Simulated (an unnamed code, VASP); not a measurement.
## KLi11Al4H24 (a cell with a defect) in VASP and in the unnamed code

```
CELL_PARAMETERS angstrom
-4.03559 -2.32995 6.34200
4.03559 -2.32995 6.34200
0.00000 4.65989 6.34200
ATOMIC_POSITIONS crystal
K 0.13971 0.88618 0.36182
Li 0.67760 0.39588 0.85730
Li 0.36202 0.19627 0.88486
Li 0.88029 0.67605 0.36706
Li 0.87616 0.37323 0.20540
Li 0.37353 0.87941 0.67490
Li 0.34793 0.59854 0.12469
Li 0.79341 0.11692 0.66756
Li 0.13025 0.31200 0.62466
Li 0.62505 0.80320 0.12679
Li 0.63327 0.12432 0.30993
Li 0.11939 0.62831 0.81326
Al 0.25791 0.26400 0.25250
Al 0.73466 0.74947 0.76151
Al 0.99728 0.99691 0.97947
Al 0.51049 0.48821 0.50505
H 0.73209 0.56109 0.35956
H 0.21509 0.07751 0.85228
H 0.37864 0.70182 0.57600
H 0.89116 0.16143 0.12378
H 0.57024 0.34443 0.73157
H 0.09688 0.79345 0.15610
H 0.77454 0.92725 0.12280
H 0.28180 0.42638 0.64575
H 0.11721 0.84650 0.82987
H 0.65642 0.26594 0.43927
H 0.89996 0.18822 0.78886
H 0.45590 0.61854 0.27560
H 0.02872 0.21357 0.39203
H 0.52211 0.67403 0.85646
H 0.38424 0.06569 0.15592
H 0.87910 0.54189 0.66992
H 0.16840 0.40706 0.03945
H 0.69161 0.87851 0.52381
H 0.48312 0.33299 0.12087
H 0.92968 0.83137 0.68235
H 0.15077 0.46761 0.34059
H 0.59137 0.95756 0.85131
H 0.34618 0.12331 0.46178
H 0.79578 0.60493 0.98730
```

Alike in both runs: functional PBE; k mesh 3 × 3 × 3; occupations fermi-dirac, width 0.01 eV; no spin polarisation.

The unnamed code relaxed the structure, and its values are those at the end. VASP's run is a single point on that final structure, the one shown.

|  | VASP | unnamed code |
| --- | --- | --- |
| version | VASP 6.6.1 | unnamed code |
| potentials or method | VASP PAW PBE potentials, release 64 (K_sv, Li_sv, Al, H) | plane-wave PAW, scalar-relativistic |
| plane-wave cutoff (eV) | 520 | 420 |
| valence electrons in the cell | 78 | 78 |

```csv
,VASP,unnamed code,unnamed code less VASP
gap on the k mesh at the Fermi level (eV),3.46,3.46,+0.001
rms of the force components (eV/Å),0.005,0.005,0.0000
```

The unnamed code warned: «stress_scf_threshold_loose».

 As with any semilocal functional, this PBE gap is likely too small.

Time and hardware:

|  | VASP | unnamed code |
| --- | --- | --- |
| wall time | not given | 200 s |
| run on | 1 core | 1 thread |
| processor | Intel Xeon Platinum 8375C (Ice Lake) | Arm Neoverse V2 |
| launch command | `mpirun -np 1 vasp_std > vasp.out` | `dft run input.yaml --threads 1 --pin off --max-ram 2560MiB --backend cpu --events-out ev --progress --plain --runs-dir out` |

Each time is that of a single run on a shared host, so it is rough. The unnamed code's time covers its whole relaxation, of 8 steps. The unnamed code was a development build.
